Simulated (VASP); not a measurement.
All values below come from r2SCAN meta-GGA, VASP's PBE PAW potentials (set 64) (plane waves; VASP). For the first row: Numerical set-up: 520 eV cut-off, 7×7×7 Γ-centred mesh, tetrahedra with Blöchl corrections, potentials Li_sv Se.

```tsv
system	energy (eV/atom)
Li$_{2}$Se (antifluorite)	-7.8117
Li (bcc)	-2.3805
Se (trig)	-14.3095
```

The references are the elements' solids at the same level; no temperature or zero-point terms are added.

Question: What is the formation energy per atom of Li2Se?

Answer: The references average (2×(-2.3805) + 1×(-14.3095))/3 = -6.3568 eV, so the formation energy is -7.8117 − (-6.3568) = -1.455 eV/atom. Measured: -1.450 eV/atom at 298 K (as given by Yubo Zhang et al., npj Computational Materials (2018), doi:10.1038/s41524-018-0065-z).
